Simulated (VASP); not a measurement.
# HC32 (a cell with a defect) in VASP: further runs

Aim: see how the results for HC32 (a cell with a defect) move with the level of theory and the settings. Levels: PBE, PBE0. Tasks: single point.

Program: VASP 6.6.1. These are calculated values, not measurements. Logs are shortened: lines on timing, memory, paths and dates and some standing lists are left out, and cuts for length are marked.

### 1 The cell of the first run

The cell holds a defect, 33 atoms: a = 6.186 Å, b = 6.186 Å, c = 6.186 Å, α = 109.47°, β = 109.47°, γ = 109.47°.

### 2 Single point, PBE

INCAR

```
  PREC = Accurate
  ENCUT = 520
  EDIFF = 1E-6
  ISMEAR = 0
  SIGMA = 0.01
  LREAL = Auto
  LASPH = True
  NELM = 120
  ALGO = Normal
  ISIF = 2
  LWAVE = False
  LCHARG = False
  GGA = PE
  NELECT = 128.0
  NBANDS = 86
  GGA_COMPAT = False
```

KPOINTS

```
Automatic mesh
0
Gamma
  1 1 1
  0.25 0.25 0.25
```

POSCAR

```
HC32
1.0
   -3.5716218665      3.5716218665      3.5716218665
    3.5716218665     -3.5716218665      3.5716218665
    3.5716218665      3.5716218665     -3.5716218665
C H
32 1
Direct
    0.0000000000      0.0000000000      0.0000000000
    0.0000000000      0.2500000000      0.7500000000
    0.0000000000      0.5000000000      0.5000000000
    0.0000000000      0.7500000000      0.2500000000
    0.2500000000      0.0000000000      0.7500000000
    0.2500000000      0.2500000000      0.5000000000
    0.2051464300      0.4551464300      0.2051464300
    0.2500000000      0.7500000000      0.0000000000
    0.5000000000      0.0000000000      0.5000000000
    0.5000000000      0.2500000000      0.2500000000
    0.5000000000      0.5000000000      0.0000000000
    0.5000000000      0.7500000000      0.7500000000
    0.7500000000      0.0000000000      0.2500000000
    0.7500000000      0.2500000000      0.0000000000
    0.7500000000      0.5000000000      0.7500000000
    0.7500000000      0.7500000000      0.5000000000
    0.0000000000      0.0000000000      0.7500000000
    0.0000000000      0.2500000000      0.5000000000
    0.0000000000      0.5000000000      0.2500000000
    0.0000000000      0.7500000000      0.0000000000
    0.2500000000      0.0000000000      0.5000000000
    0.2500000000      0.2500000000      0.2500000000
    0.2500000000      0.5000000000      0.0000000000
    0.2500000000      0.7500000000      0.7500000000
    0.5000000000      0.0000000000      0.2500000000
    0.5000000000      0.2500000000      0.0000000000
    0.5000000000      0.5000000000      0.7500000000
    0.5448535700      0.7948535700      0.5448535700
    0.7500000000      0.0000000000      0.0000000000
    0.7500000000      0.2500000000      0.7500000000
    0.7500000000      0.5000000000      0.5000000000
    0.7500000000      0.7500000000      0.2500000000
    0.3922890000      0.5965570000      0.3861540000
```

Potentials or basis: VASP PAW PBE potentials, release 64 (C, H).

Started as:

```
$ cat potpaw_PBE.64/C/POTCAR potpaw_PBE.64/H/POTCAR > POTCAR
$ mpirun -np 1 vasp_std > vasp.out
```

OUTCAR:

```text
PREC = Accurate
   ENCUT = 520
   EDIFF = 1E-6
   ISMEAR = 0
   LREAL = Auto
   LASPH = True
   NELM = 120
   ISIF = 2
   GGA = PE
   NELECT = 128.0

 ion  position               nearest neighbor table
   1  0.000  0.000  0.000-  17 1.55  20 1.55  22 1.55  29 1.55
   2  0.000  0.250  0.750-  17 1.55  18 1.55  23 1.55  30 1.55
   3  0.000  0.500  0.500-  18 1.55  19 1.55  24 1.55  31 1.55
   4  0.000  0.750  0.250-  19 1.55  20 1.55  21 1.55  32 1.55
   5  0.250  0.000  0.750-  17 1.55  21 1.55  24 1.55  26 1.55
   6  0.250  0.250  0.500-  18 1.55  21 1.55  22 1.55  27 1.55
[... 24 lines left out ...]
  31  0.750  0.500  0.500-   3 1.55  10 1.55  15 1.55  16 1.55
  32  0.750  0.750  0.250-   4 1.55  11 1.55  13 1.55  16 1.55
  33  0.392  0.597  0.386-   7 1.08  28 1.08

  LATTYP: Found a body centered cubic cell.
 ALAT       =     7.1432437330

  Lattice vectors:

 A1 = (  -3.5716218665,   3.5716218665,   3.5716218665)
 A2 = (   3.5716218665,  -3.5716218665,   3.5716218665)
 A3 = (   3.5716218665,   3.5716218665,  -3.5716218665)

Analysis of symmetry for initial positions (statically):
=====================================================================
 Subroutine PRICEL returns:
 Original cell was already a primitive cell.

 Routine SETGRP: Setting up the symmetry group for a
 body centered cubic supercell.

 Subroutine GETGRP returns: Found  1 space group operations
 (whereof  1 operations were pure point group operations)
 out of a pool of 48 trial point group operations.

The static configuration has the point symmetry C_1 .

Analysis of symmetry for dynamics (positions and initial velocities):
=====================================================================
 Subroutine PRICEL returns:
 Original cell was already a primitive cell.

 Routine SETGRP: Setting up the symmetry group for a
 body centered cubic supercell.

 Subroutine GETGRP returns: Found  1 space group operations
 (whereof  1 operations were pure point group operations)
 out of a pool of 48 trial point group operations.

The dynamic configuration has the point symmetry C_1 .

 Subroutine INISYM returns: Found  1 space group operations
 (whereof  1 operations are pure point group operations),
 and found     1 'primitive' translations

----------------------------------------------------------------------------------------

                                     Primitive cell

  volume of cell :     182.2453

  direct lattice vectors                    reciprocal lattice vectors
[... 131 lines left out ...]
   ISIF   =      2    stress and relaxation
   ISYM   =      2    0-nonsym 1-usesym 2-fastsym
   POTIM  = 0.5000    time-step for ionic-motion
   TEBEG  =    0.0;   TEEND  =   0.0 temperature during run
   PSTRESS=    0.0 pullay stress
   NELECT =     128.0000    total number of electrons
   NUPDOWN=      -1.0000    fix difference up-down
   EMIN   =  10.00;   EMAX   =-10.00  energy-range for DOS
   EFERMI =   0.00;   METHOD = LEGACY
   ISMEAR =     0;   SIGMA  =   0.01  broadening in eV -4-tet -1-fermi 0-gaus
   EFERMI_NEDOS =   21; number of points for ismear=-14 and -15
   IALGO  =     38    algorithm
   IMIX   =      4    mixing-type and parameters
     AMIX     =   0.40;   BMIX     =  1.00
     AMIX_MAG =   1.60;   BMIX_MAG =  1.00
  volume/ion in A,a.u.               =       5.52        37.27
  Fermi-wavevector in a.u.,A,eV,Ry     =   1.455211  2.749950 28.812235  2.117640
  Thomas-Fermi vector in A             =   2.572272
   LORBIT       =      0    0 simple, 1 ext, 2 COOP (PROOUT), +10 PAW based schemes
   GGA     = PE    functional components
   LHFCALC =     F    Hartree Fock is set to
   AEXX    =    0.0000 exact exchange contribution
   IVDW    =     0    specifies the selected vdW correction
   LEPSILON=     F    determine dielectric tensor
   LRPA    =     F    only Hartree local field effects (RPA)
 non-spin polarized calculation
 Gauss-broadening in eV      SIGMA  =   0.01
  energy-cutoff  :      520.00
  volume of cell :      182.25
 maximum number of plane-waves:      4904
 NGX is ok and might be reduce to    48
   NGX = 23   NGY = 23   NGZ = 23

 number of electron     128.0000030 magnetization

 Free energy of the ion-electron system (eV)
  ---------------------------------------------------
  ext. energy  EPLUGINS =         0.00000000
  ---------------------------------------------------
  free energy    TOTEN  =      -298.82158547 eV

  energy without entropy =     -298.82158547  energy(sigma->0) =     -298.82158547

 E-fermi :   8.2534     XC(G=0): -13.2083

 val. band max:        8.1507738281   @ k =   0.2500   0.2500   0.2500
 cond. band min:      11.3605994472   @ k =   0.2500   0.2500   0.2500
 fundamental gap:      3.2098256192
 Fermi energy:         8.2534269936

 k-point     1 :       0.2500    0.2500    0.2500
  band No.  band energies     occupation
      1     -10.8983      2.00000
      2     -10.1411      2.00000
      3      -9.8609      2.00000
      4      -9.8570      2.00000
      5      -6.8506      2.00000
      6      -6.5458      2.00000
[... 68 lines left out ...]
     75      16.1403      0.00000
     76      16.1813      0.00000
 [bands above 76 left out]

------------------------ aborting loop because EDIFF is reached ----------------------------------------

  FORCE on cell =-STRESS in cart. coord.  units (eV):
  Direction    XX          YY          ZZ          XY          YZ          ZX
  --------------------------------------------------------------------------------------
  -------------------------------------------------------------------------------------
  Total       -2.2937273     -2.3022003     -2.2954791      6.8889401      6.9465285      7.1169153
  in kB      -20.1648947    -20.2393834    -20.1802951     60.5628887     61.0691664     62.5670915
  external PRESSURE =     -20.1948577 kB  Pullay stress =       0.0000000 kB

 VOLUME and BASIS-vectors are now :
 -----------------------------------------------------------------------------
  energy-cutoff  :      520.00
  volume of cell :      182.25
      direct lattice vectors                 reciprocal lattice vectors
    -3.571621867  3.571621867  3.571621867     0.000000000  0.139992423  0.139992423
     3.571621867 -3.571621867  3.571621867     0.139992423  0.000000000  0.139992423
     3.571621867  3.571621867 -3.571621867     0.139992423  0.139992423  0.000000000

 POSITION                                       TOTAL-FORCE (eV/Angst)
 -----------------------------------------------------------------------------------
      0.00000      0.00000      0.00000        -0.774076     -0.003659     -0.773430
      3.57162      1.78581     -1.78581        -0.711828     -0.713490      0.009047
      3.57162      0.00000      0.00000        -0.094424      0.288886      0.076027
      3.57162     -1.78581      1.78581        -0.085107      0.084666      0.311405
      1.78581      3.57162     -1.78581         0.084442      0.015925      0.022812
      1.78581      1.78581      0.00000         0.315810     -0.091489      0.044706
[... 25 lines left out ...]
      0.89291      0.89291      4.46453         0.094489     -0.319634     -0.072750
      2.10876      0.64963      2.15259        -0.338296      0.551835     -0.218532
 -----------------------------------------------------------------------------------
    total drift:                                0.000270     -0.000615      0.000176

  FREE ENERGIE OF THE ION-ELECTRON SYSTEM (eV)
  ---------------------------------------------------
  free  energy   TOTEN  =      -298.8215854710 eV

  energy  without entropy=     -298.8215854710  energy(sigma->0) =     -298.82158547
```

OSZICAR:

```text
N       E                     dE             d eps       ncg     rms          rms(c)
DAV:   1     0.404455078131E+03    0.40446E+03   -0.68881E+04   172   0.147E+03
DAV:   2    -0.273907468174E+03   -0.67836E+03   -0.63472E+03   210   0.280E+02
DAV:   3    -0.308129368685E+03   -0.34222E+02   -0.33830E+02   208   0.589E+01
DAV:   4    -0.308765837200E+03   -0.63647E+00   -0.63483E+00   224   0.824E+00
DAV:   5    -0.308774789873E+03   -0.89527E-02   -0.89446E-02   216   0.106E+00    0.226E+01
DAV:   6    -0.301428261725E+03    0.73465E+01   -0.50425E+00   192   0.714E+00    0.135E+01
DAV:   7    -0.298797120694E+03    0.26311E+01   -0.66643E+00   208   0.830E+00    0.296E+00
DAV:   8    -0.298819895337E+03   -0.22775E-01   -0.18777E-01   208   0.152E+00    0.355E-01
DAV:   9    -0.298821173054E+03   -0.12777E-02   -0.16157E-02   216   0.492E-01    0.104E-01
DAV:  10    -0.298821468853E+03   -0.29580E-03   -0.16266E-03   208   0.133E-01    0.461E-02
DAV:  11    -0.298821540235E+03   -0.71382E-04   -0.70384E-05   224   0.376E-02    0.248E-02
DAV:  12    -0.298821585696E+03   -0.45462E-04   -0.53045E-05   200   0.299E-02    0.390E-03
DAV:  13    -0.298821585471E+03    0.22543E-06   -0.18791E-06   168   0.505E-03
   1 F= -.29882159E+03 E0= -.29882159E+03  d E =-.970632E-48
```

Run time: 67 s. Hardware: 1 thread of Intel Xeon 8259CL, shared host; peak memory 0.3 GiB.

What came out:

```
Free energy   : -298.8216 eV
Largest force : 2.334 eV/Å
```

Forces on the atoms (eV/Å):
```
C   -0.774 -0.004 -0.773
C   -0.712 -0.713  0.009
C   -0.094  0.289  0.076
C   -0.085  0.085  0.311
C    0.084  0.016  0.023
C    0.316 -0.091  0.045
C    0.261 -0.789  0.155
C    0.313  0.083 -0.087
C    0.871 -0.019  0.879
C    0.035 -0.089  0.311
C    0.070  0.287 -0.096
C    1.382  1.307  0.115
C    0.024  0.015  0.086
C    0.007 -0.701 -0.700
C    0.015  0.085  0.013
C    0.121  1.402  1.487
C   -0.007  0.760  0.759
C   -0.010 -0.024 -0.087
C   -0.033 -0.968 -0.990
C   -0.018 -0.079 -0.019
C   -0.089  0.085 -0.303
C   -1.638 -0.121 -1.658
C   -1.048 -1.043 -0.057
C   -0.077 -0.318  0.093
C   -0.299  0.087 -0.088
C   -0.086 -0.022 -0.009
C   -0.288 -0.042  0.093
C    0.484 -0.421  0.327
C    0.750  0.750 -0.011
C    0.678 -0.002  0.678
C    0.090 -0.034 -0.291
C    0.094 -0.320 -0.073
H   -0.338  0.552 -0.219
```

Levels at points of the mesh, in eV from the Fermi level:
```tsv
k point	band 62	band 63	band 64	band 65	band 66	band 67
(0.25, 0.25, 0.25)	-0.12	-0.11	-0.10	3.11	7.07	7.24
```

Caveat: the k points lie up to 1.24 Å⁻¹ apart, too coarse for converged energies, forces and pressures; the cell carries a net charge on a neutralising background, which shifts energy and pressure; the cell is charged against a uniform background, so pressure and absolute levels hang on convention.

(Continued in part 2 of 2.)
